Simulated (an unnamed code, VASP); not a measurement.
# CdCu2GeSe4 in two plane-wave programs, part 3 of 3

Aim: how closely do two programs agree when they are given the same cell, functional and k mesh?

VASP 6.6.1 and the unnamed code.

So far. Step 5 (VASP: band structure, r2SCAN): The run ends at a pressure of 0.82 GPa, with forces up to 0.23 eV/Å.

## Step 8: VASP: band structure, LDA, DFT+U (continued)

Level of this step: LDA, DFT+U (Cu d 7 eV), no spin polarisation; plane waves and PAW (Cd, Se, Ge_d, Cu) (VASP).

Numbers of over 12 decimals in the logs are rounded to 6 here.

OUTCAR, selected parts (step 8):

```text
  Total       -3.2389344     -3.2389344     -2.7448999      0.0000000     -0.0000000      0.0000000
  in kB      -28.4175760    -28.4175760    -24.0830443      0.0000000     -0.0000000      0.0000000
  external PRESSURE =     -26.9727321 kB  Pullay stress =       0.0000000 kB

 POSITION                                       TOTAL-FORCE (eV/Angst)
 -----------------------------------------------------------------------------------
      0.00000      0.00000      0.00000        -0.000000      0.000000     -0.000000
      1.31921     -1.31921      4.04882         0.115938     -0.115938     -0.259249
      1.31921      1.31921      7.00448         0.115938      0.115938      0.259249
     -1.31921      1.31921      4.04882        -0.115938      0.115938     -0.259249
      1.55489      1.55489      1.47783        -0.115938     -0.115938      0.259249
      0.00000      0.00000      5.52665        -0.000000      0.000000     -0.000000
      0.00000      2.87410      2.76333        -0.000000      0.000000     -0.000000
      2.87410      0.00000      2.76333        -0.000000      0.000000     -0.000000
 -----------------------------------------------------------------------------------
    total drift:                                0.000008      0.000008      0.000009

  FREE ENERGIE OF THE ION-ELECTRON SYSTEM (eV)
  ---------------------------------------------------
  free  energy   TOTEN  =       -31.2395221418 eV

  energy  without entropy=      -31.2395221418  energy(sigma->0) =      -31.23952214

[... 2 parts as in an earlier step ...]

[... 1 further part left out ...]
[key lines of the parts left out:]
E-fermi :   2.9996
```

The run ends at a pressure of -2.70 GPa, with forces up to 0.31 eV/Å.

## Step 9: unnamed code: band structure, LDA, DFT+U

The same cell, functional (in two slightly different forms), mesh and smearing now go to the unnamed code, which takes its cutoff from its data sets.

Input file input.yaml:

```yaml
crystal:
  lattice:
    - [-2.8741, 2.8741, 5.52665]
    - [2.8741, -2.8741, 5.52665]
    - [2.8741, 2.8741, -5.52665]
  atoms:
    - { symbol: Cd, position: [0.0, 0.0, 0.0] }
    - { symbol: Se, position: [0.1368, 0.5958, 0.0] }
    - { symbol: Se, position: [0.8632, 0.8632, 0.459] }
    - { symbol: Se, position: [0.5958, 0.1368, 0.0] }
    - { symbol: Se, position: [0.4042, 0.4042, 0.541] }
    - { symbol: Ge, position: [0.5, 0.5, 0.0] }
    - { symbol: Cu, position: [0.75, 0.25, 0.5] }
    - { symbol: Cu, position: [0.25, 0.75, 0.5] }
hamiltonian:
  xc: lda
  pseudopotentials: { kind: paw }
  hubbard: { sites: [{ species: Cu, l: d, u_eff: 7.0 }] }
kpoints:
  mp_grid: { grid: [6, 6, 6] }
  band_path:
    path:
      - [0.0, 0.0, 0.0]
      - [0.0, 0.0, 0.21429]
      - [0.0, 0.0, 0.42857]
      - [-0.01932, 0.01932, 0.5]
      - [-0.07727, 0.07727, 0.5]
      - [-0.13522, 0.13522, 0.5]
      - [-0.18733, 0.18733, 0.44789]
      - [-0.2655, 0.2655, 0.36972]
      - [-0.31761, 0.31761, 0.31761]
      - [-0.18149, 0.18149, 0.18149]
      - [-0.04537, 0.04537, 0.04537]
      - [0.07143, 0.07143, -0.07143]
      - [0.28571, 0.28571, -0.28571]
      - [0.5, 0.5, -0.5]
      - [0.44789, 0.55211, -0.44789]
      - [0.36972, 0.63028, -0.36972]
      - [0.31761, 0.68239, -0.31761]
      - [0.18149, 0.60422, -0.18149]
      - [0.04537, 0.52606, -0.04537]
      - [0.03571, 0.46429, 0.03571]
      - [0.14286, 0.35714, 0.14286]
      - [0.25, 0.25, 0.25]
      - [0.32143, 0.32143, 0.13994]
      - [0.42857, 0.42857, -0.02516]
      - [0.5, 0.5, -0.13522]
      - [0.5, 0.5, -0.29156]
      - [0.5, 0.5, -0.44789]
      - [0.03571, 0.03571, 0.46429]
      - [0.14286, 0.14286, 0.35714]
      - [0.25, 0.25, 0.25]
    npoints: 1
scf:
  occupations: { method: gaussian, width: 0.03 }
  n_extra_bands: 10
output:
  forces: true
  stress: true
  eigenvalues: true
  write_density: true
  write_potential: true
  elf: true
  volumetric_format: npy
```

The run is started by

```console
dft run input.yaml --threads 4 --pin off --max-ram 9216MiB --backend cpu --events-out ev --progress --plain --runs-dir out
```

What it wrote:

```text
Cd: projections on atomic orbitals take those of the free atom [Ar 3d10] 4s2 4p6 4d10 5s2, of charge +0.00 (hamiltonian.pseudopotentials.projection_atoms); the dataset's partial waves leave at most 1.3e-5 of an orbital's norm unspanned inside its sphere
[...]
k-point 0: bands = [... 64 lower, 5.8812, 8.0876, 8.0912, 8.0912, 8.4199, 10.3650, 11.4625, 11.6603, ... 6 higher]
  k-point 1: bands = [... 64 lower, 6.6190, 6.7514, 7.6099, 8.0012, 9.4662, 10.9072, 11.2189, 12.0245, ... 6 higher]
  k-point 2: bands = [... 64 lower, 6.6952, 6.6991, 7.4042, 7.7398, 9.6449, 10.6978, 11.5587, 12.0330, ... 6 higher]
  k-point 29: bands = [... 64 lower, 6.4240, 6.5739, 7.1194, 7.1194, 9.9170, 10.6733, 10.6733, 10.8742, ... 6 higher]
Occupation matrices written to <dir>
[key lines of the parts left out:]
SCF converged after 11 iterations
Free energy (F): -46979.478722 eV
Fermi energy:    8.256651 eV
P = ⅓ Tr σ = -2.0476 GPa (-20.476 kbar)
```

Wall time 24 s (4 threads of Arm Neoverse V2, shared host); peak memory 1.2 GiB.

## Step 10: Side by side

What differs besides the data sets and the points named for the pairs above, as far as they apply: U acts on the PAW sphere in VASP and on atomic orbitals in the unnamed code, so only states and trends compare. Total energies have different zeros and are not compared.

Compared:

```
                     quantity  unnamed  VASP  difference
               pressure (GPa)   -2.05  -2.70       +0.65
gap over the path points (eV)   0.329  0.283      +0.045
```

Forces (eV/Å; atoms numbered as in POSCAR):

```
atom        unnamed x, y, z           VASP x, y, z
 Cd1    0.000, 0.000, 0.000    0.000, 0.000, 0.000
 Se2  0.114, -0.114, -0.039  0.116, -0.116, -0.259
 Se3    0.114, 0.114, 0.039    0.116, 0.116, 0.259
 Se4  -0.114, 0.114, -0.039  -0.116, 0.116, -0.259
 Se5  -0.114, -0.114, 0.039  -0.116, -0.116, 0.259
 Ge6    0.000, 0.000, 0.000    0.000, 0.000, 0.000
 Cu7    0.000, 0.000, 0.000    0.000, 0.000, 0.000
 Cu8    0.000, 0.000, 0.000    0.000, 0.000, 0.000
```

Levels at points of the path, from each program's valence-band top (eV; 4 filled, then empty):

```
k (reciprocal lattice)                                 unnamed                                    VASP
     0.000 0.000 0.000     -2.21 0.00 0.00 0.00 0.33 2.27 3.37    -2.09 -0.02 0.00 0.00 0.28 2.11 3.30
     0.000 0.000 0.214  -1.73 -1.22 -0.75 -0.15 1.55 2.87 3.27  -1.60 -1.17 -0.74 -0.13 1.47 2.75 3.19
     0.000 0.000 0.429  -1.39 -0.79 -0.53 -0.39 1.11 2.45 3.02  -1.39 -0.69 -0.44 -0.37 1.02 2.35 3.01
    -0.019 0.019 0.500  -1.24 -0.72 -0.45 -0.36 0.90 2.44 2.86  -1.27 -0.63 -0.37 -0.34 0.81 2.35 2.86
    -0.077 0.077 0.500  -1.26 -0.84 -0.49 -0.47 1.03 2.61 2.93  -1.29 -0.74 -0.46 -0.42 0.95 2.52 2.92
    -0.135 0.135 0.500  -1.30 -1.07 -0.65 -0.56 1.27 2.85 3.04  -1.33 -0.95 -0.63 -0.48 1.19 2.75 3.02
    -0.187 0.187 0.448  -1.40 -1.29 -0.80 -0.60 1.58 3.00 3.12  -1.38 -1.17 -0.76 -0.55 1.49 2.89 3.07
    -0.266 0.266 0.370  -1.74 -1.54 -0.95 -0.55 1.94 2.95 3.29  -1.66 -1.42 -0.89 -0.53 1.83 2.85 3.18
    -0.318 0.318 0.318  -1.84 -1.57 -0.97 -0.53 1.98 2.87 3.48  -1.78 -1.45 -0.92 -0.52 1.87 2.77 3.40
    -0.181 0.181 0.181  -1.49 -1.19 -0.94 -0.60 1.91 3.00 3.63  -1.38 -1.12 -0.91 -0.59 1.83 2.93 3.51
```

The forces differ by 90 meV/Å r.m.s., which is 71.8 % of the r.m.s. force of 0.13 eV/Å (both taken over all components). Among the levels compared (up to four filled and three empty ones at each point), filled levels agree within 150 meV and empty ones within 167 meV.

## Step 11: What came out

```json
{"r.m.s. difference of levels near the Fermi level (band structure, LDA)": "9.2 meV", "r.m.s. force difference (band structure, LDA)": "4.2 % of the r.m.s. force", "difference in gap over the path points (band structure, r2SCAN)": "0.0051 eV", "r.m.s. force difference (band structure, r2SCAN)": "8.4 meV/Å", "difference in gap over the path points (band structure, LDA, DFT+U)": "0.045 eV"}
```

What this shows: The r.m.s. force difference is 4.2 % of the r.m.s. force (band structure, LDA), beyond the 3 % picked in this series as the mark of a large difference. 1 further run on this material is not shown. How closely two codes agree says nothing of how well the functional describes the real material.

[Lines on the potential files, build, host, timing and source positions are cut from VASP's logs without a mark.]

[Logs are printed without paths, hosts, clocks, repeated set-up lines and the standing remarks that a program may print on its own settings, such as how far it seeks lower states.]

[Hosts, paths, dates, database ids (printed as entryN), source tags and the programs' standing remarks are cut or masked in the printed files.]
